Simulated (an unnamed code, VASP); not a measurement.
# BAs: VASP beside the unnamed code

Wanted: the spread between two codes on one cell, functional and k mesh. The cell is taken from a series of runs on this material, whose earlier steps may have relaxed, scaled, displaced or heated it; both programs get it as it stands.

Method: plane waves, with VASP 6.6.1 beside it; PBE, in the unnamed code.

## Step 1: Starting point

The structure is tetragonal, space group I-4m2 (No. 119). The conventional cell has a = 3.407 Å, b = 3.407 Å, c = 4.761 Å, α = 90.00°, β = 90.00°, γ = 90.00°. B has 4 As at 2.08 Å nearest. Nearest to As lie 4 B at 2.08 Å. Farther neighbours are not listed.

## Step 2: unnamed code: zone-centre phonons, PBE

The unnamed code runs on its PAW soft_1 files.

Second derivatives magnify differences that forces hide, and they need a tight electronic threshold.

Contents of input.yaml:

```yaml
crystal:
  lattice:
    - [0.0, 2.4094241858, 2.3806173713]
    - [2.4094241858, 0.0, 2.3806173713]
    - [2.4094241858, 2.4094241858, 0.0]
  atoms:
    - { symbol: B, position: [0.0, 0.0, 0.0] }
    - { symbol: As, position: [0.75, 0.75, 0.75] }
kpoints:
  mp_grid: { grid: [12, 12, 12] }
hamiltonian:
  xc: pbe
  pseudopotentials: { kind: paw, paw: { folder: soft_1 } }
scf:
  occupations: { method: fixed }
output:
  eigenvalues: true
phonons:
  method: dfpt
  dielectric: true
  rigid_motions: translations
```

Started as:

```bash
> dft run input.yaml --threads 4 --pin off --max-ram 10240MiB --backend cpu --events-out ev --progress --plain --runs-dir out
```

Numbers of over 12 decimals in the logs are rounded to 6 here.

What it wrote:

```text
Engine: dft, aarch64-unknown-linux-gnu
Pseudopotentials: kind: paw
Pseudopotential: B, paw, valence charge 3, recommended cutoff 420 eV (normal), soft_1/B.paw
Pseudopotential: As, paw, valence charge 15, recommended cutoff 420 eV (normal), soft_1/As.paw
Functional definition: PBE
  parameter kappa = 0.804
  parameter beta = 0.066725
  exchange = pbe_x(kappa = kappa, mu = beta*pi^2/3)
  correlation = pbe_c(beta = beta)
Crystal: 2 atoms, lattice volume = 27.641 Å³
Basis set: ecut = 420 eV, 535 PW (Γ), exchange–correlation on 48×48×48 points (8 copies of the dense FFT grid, shifted against one another)
Bands: 13, of which v1, the nominal top of the filled ones, is band 9 counted from 1 (8 counted from 0)
Symmetry: 8 space group operations
k-points: 868 of 1728 (irreducible under 1 space group operation, time reversal used)
Non-local potential: B, projectors of the file, l = 0: 2, l = 1: 2, l = 2: 1
Non-local potential: As, projectors of the file, l = 0: 2, l = 1: 2, l = 2: 3, l = 3: 1
PAW form: soft (Blöchl's): semilocal exchange-correlation on the pseudo side does not see the compensation charge
PAW one-centre angular grid: B, 110 points (default); XC on 64 Gauss nodes
PAW one-centre angular grid: As, 590 points (default); XC on 64 Gauss nodes
Initial density: superposition of atomic densities (chi_scale 0.1, normalization cell, long waves kept (reshape's long-wave potential 0.00 eV rms))
Initial wavefunctions: pseudopotential atomic-orbital guess
Functional: x = pbe(κ = 0.804, μ = 0.219515), c = pbe(β = 0.066725)
SCF iter   1: F=—  HF=-5012.721609 eV  |F-HF|=—  |Δ(HF+E_count)|=         —  Δρ=7.62e-2  dr2=2.09e0  ethr=3.10e-3  ⟨swp⟩=4.3  Hψ=57507  notcnv=0  defer=1074
preconditioner: auto → none  [insulator: Δε(μ)=1.565 eV  Ē_g=12.324 eV  n_scr=8 (ndim 8)  ℏωp=20.0 eV  f_vac=0.000  ε∞_Penn≈3.6]
SCF iter   2: F=—  HF=-5012.141393 eV  |F-HF|=—  |Δ(HF+E_count)|=   5.80e-1  Δρ=2.55e-2  dr2=1.57e-1  ethr=3.10e-3  ⟨swp⟩=2.5  Hψ=24604  notcnv=0  defer=1361
SCF iter   3: F=—  HF=-5012.110599 eV  |F-HF|=—  |Δ(HF+E_count)|=   3.08e-2  Δρ=1.11e-2  dr2=2.31e-2  ethr=8.75e-4  ⟨swp⟩=2.4  Hψ=17738  notcnv=0  defer=1650
SCF iter   4: F=—  HF=-5012.110387 eV  |F-HF|=—  |Δ(HF+E_count)|=   2.12e-4  Δρ=4.39e-3  dr2=4.16e-3  ethr=1.28e-4  ⟨swp⟩=2.9  Hψ=18607  notcnv=0  defer=1706
SCF iter   5: F=—  HF=-5012.109678 eV  |F-HF|=—  |Δ(HF+E_count)|=   7.09e-4  Δρ=9.45e-4  dr2=1.77e-4  ethr=2.31e-5  ⟨swp⟩=3.0  Hψ=20817  notcnv=0  defer=1734
SCF iter   6: F=—  HF=-5012.109697 eV  |F-HF|=—  |Δ(HF+E_count)|=   1.89e-5  Δρ=1.14e-4  dr2=2.38e-6  ethr=9.86e-7  ⟨swp⟩=3.0  Hψ=20698  notcnv=0  defer=1682
SCF iter   7: F=—  HF=-5012.109699 eV  |F-HF|=—  |Δ(HF+E_count)|=   2.15e-6  Δρ=7.52e-6  dr2=1.12e-8  ethr=1.32e-8  ⟨swp⟩=2.0  Hψ=14756  notcnv=0  defer=1
SCF iter   8: F=—  HF=-5012.109699 eV  |F-HF|=—  |Δ(HF+E_count)|=   4.19e-8  Δρ=5.10e-7  dr2=6.37e-11  ethr=1.00e-12  ⟨swp⟩=5.6  Hψ=66797  notcnv=0
SCF iter   9: F=-5012.109699 eV  HF=-5012.109699 eV  |F-HF|=0.00e0  |Δ(HF+E_count)|=  3.00e-11  Δρ=5.83e-8  dr2=8.11e-13  ethr=1.00e-12  ⟨swp⟩=6.0  Hψ=48128  notcnv=0
SCF 1 converged in 9 iterations: F = -5012.109699 eV  dr2 = 8.11e-13
  greatest PAW one-centre occupation: 0.999 electrons in one spin orbital (limit 2), on the As atom at site 1 (counted from 0), in its partial waves of l = 2
NSCF: frozen V_eff on 3 k-points
DFPT response loops at Γ: preconditioner auto → none (the input reference at scf.mixing.eps_inf says where Resta's filter doesn't serve); β = 0.50; Broyden in place of MSR1
── the response to a field inside a basis, on 12×12×12 k-points: an SCF that follows is theirs, and a resumed run solves both again ──
Bands: 10, of which v1, the nominal top of the filled ones, is band 9 counted from 1 (8 counted from 0)
k-points: 468 of 1728 (irreducible under 2 space group operations, time reversal used)
Initial density: handed on by an earlier stage of this run
Initial wavefunctions: pseudopotential atomic-orbital guess (no wavefunctions were taken with the density)
Eigensolver: Dense (468 Hₖ)
SCF iter   1: F=—  HF=-5012.109345 eV  |F-HF|=—  |Δ(HF+E_count)|=         —  Δρ=1.20e-4  dr2=9.16e-7  ethr=1.00e-1
preconditioner: auto → none  [insulator: Δε(μ)=1.204 eV  Ē_g=9.607 eV  n_scr=8 (ndim 8)  ℏωp=20.0 eV  f_vac=0.001  ε∞_Penn≈5.3]
SCF iter   2: F=—  HF=-5012.109346 eV  |F-HF|=—  |Δ(HF+E_count)|=   1.14e-6  Δρ=6.47e-5  dr2=3.03e-7  ethr=5.09e-9
SCF iter   3: F=-5012.109347 eV  HF=-5012.109347 eV  |F-HF|=2.03e-8  |Δ(HF+E_count)|=   4.79e-7  Δρ=1.24e-5  dr2=2.48e-8  ethr=1.68e-9
SCF 1 converged in 3 iterations: F = -5012.109347 eV  dr2 = 2.48e-8
DFPT response loops at Γ: mixed as the last ones told, above
SCF converged after 9 iterations
Free energy (F): -5012.109699 eV
Harris-Foulkes:  -5012.109699 eV  (|F-HF|=0.00e0)
Internal energy: -5012.109699 eV  (E = F + TS)
E sigma→0 (E₀):  -5012.109699 eV
Fermi energy:    10.558010 eV
--- Per-component energies (eV) ---
  E_band       = -221.329123
  E_kinetic    = 146.286208
  E_local      = -1967.070002  (includes V_loc(G=0)·N_el)
  E_nonlocal   = -384.209764
  E_hartree    = 1106.124934
  E_xc         = -103.142240
  E_vxc        = -112.363837  (∫ρ·V_xc dr)
  E_paw        = -2092.424111  (= ΣΔE_a)
  E_vpaw       = -116.221569  (= ΣTr[D̂ρ^β])
  E_aug_tail   = -0.000002  (compensation charges beyond the density's cutoff)
  E_ewald      = -1717.674722
  E_smearing   = -0.000000  (= −TS)
  E_closure    = 0.000000  (closes the sum)
  Σ components = -5012.109699   (vs F -5012.109699, Δ=0.00e0)
--- Band table (eV; the first three rows and the last of 868) ---
  k-point 0: bands = [... 5 lower, -4.7909, 10.4438, 10.4438, 10.5580, 13.6929, 13.7708, 13.7708, 14.9704]
  k-point 1: bands = [... 5 lower, -4.6783, 9.4467, 10.2270, 10.3094, 13.8528, 14.0184, 14.0516, 15.6264]
  k-point 2: bands = [... 5 lower, -4.3444, 7.5483, 9.7652, 9.8582, 13.7111, 14.6102, 14.6336, 16.9999]
  k-point 867: bands = [... 5 lower, -1.9742, 1.8069, 8.6165, 8.7555, 13.0806, 15.2104, 15.3157, 19.3371]
--- Phonons (Γ-DFPT): 4 representative perturbations + reference, on 868 of 1728 k-points (Σ response iterations 13) ---
  k mesh reduced under 1 symmetry operation, with k and −k counted as one. Each operation leaves every solved perturbation unchanged. A smaller set is not considered because the run solves the response to a homogeneous field
  ASR residual: 4.009e-5 → 0.000e0 eV/Å²; symmetrization residual: 1.524e-6 eV/Å²
  ASR residual per site (eV/Å²): 4.01e-5 6.65e-6
  Γ frequencies (cm⁻¹): 0.00 0.00 0.00 680.92 680.92 681.82
  ε∞ (high-frequency dielectric tensor):
        9.905000    -0.000000    -0.000000
       -0.000000     9.905000    -0.000000
       -0.000000    -0.000000     9.697728
  ε⁰ (static dielectric tensor: ions relaxed, cell fixed):
        9.988241    -0.000000    -0.000000
       -0.000000     9.988241    -0.000000
       -0.000000    -0.000000     9.787532
  ε⁰ − ε∞ (ionic part):
        0.083241    -0.000000     0.000000
       -0.000000     0.083241    -0.000000
        0.000000    -0.000000     0.089803
  softest optical mode at Γ: 680.92 cm⁻¹; the repairs (sum rule, projections) moved no ω² at Γ by more than (1.11 cm⁻¹)²
  Born effective charges Z* (e; rows j = field, columns β = displacement):
    site 0:
        -0.45256    0.00000   -0.00000
         0.00000   -0.45256    0.00000
        -0.00000   -0.00000   -0.47068
    site 1:
         0.45256   -0.00000    0.00000
        -0.00000    0.45256   -0.00000
         0.00000    0.00000    0.47068
  Z* charge neutrality: 2.844e-4 e pre-enforcement
  solved inside a basis spanned on kpoints, on 12×12×12 k-points, its susceptibility summed on 16×16×16: ε∞ is read to err by 2.8e-2, Z* by 1.6e-2 e (field_mesh: kpoints solves on kpoints); Z* is corrected for what the basis lacks
  optical modes at Γ without the LO–TO term, one row a degenerate level:
      ω (cm⁻¹)  modes    IR ((D/Å)²/amu)
        680.92      2             1.0003
        681.82      1             0.5410
  optical modes at Γ + LO–TO along q̂ = [1.0000, 0.0000, 0.0000]:
      ω (cm⁻¹)  modes    IR ((D/Å)²/amu)
        680.92      1             0.5002
        681.82      1             0.5410
        683.77      1             0.5002
  optical modes at Γ + LO–TO along q̂ = [0.0000, 1.0000, 0.0000]:
      ω (cm⁻¹)  modes    IR ((D/Å)²/amu)
        680.92      1             0.5002
        681.82      1             0.5410
        683.77      1             0.5002
  optical modes at Γ + LO–TO along q̂ = [0.0000, 0.0000, 1.0000]:
      ω (cm⁻¹)  modes    IR ((D/Å)²/amu)
        680.92      2             1.0003
        684.97      1             0.5410
```

Run time: 63 s. Hardware: 4 threads of Arm Neoverse V2, shared host; peak memory 1.4 GiB.

Reading the cycles: dr2 is the Hartree energy of the density residual (eV), the measure of convergence; HF is the Harris–Foulkes estimate of the energy, which meets the free energy F at convergence.

[end of part 1 of 2]

[Lines on the potential files, build, host, timing and source positions are cut from VASP's logs without a mark.]

[Logs are printed without paths, hosts, clocks, repeated set-up lines and the standing remarks that a program may print on its own settings, such as how far it seeks lower states.]

[Hosts, paths, dates, database ids (printed as entryN), source tags and the programs' standing remarks are cut or masked in the printed files.]

[VASP runs that did not converge can be left out without a line of their own.]
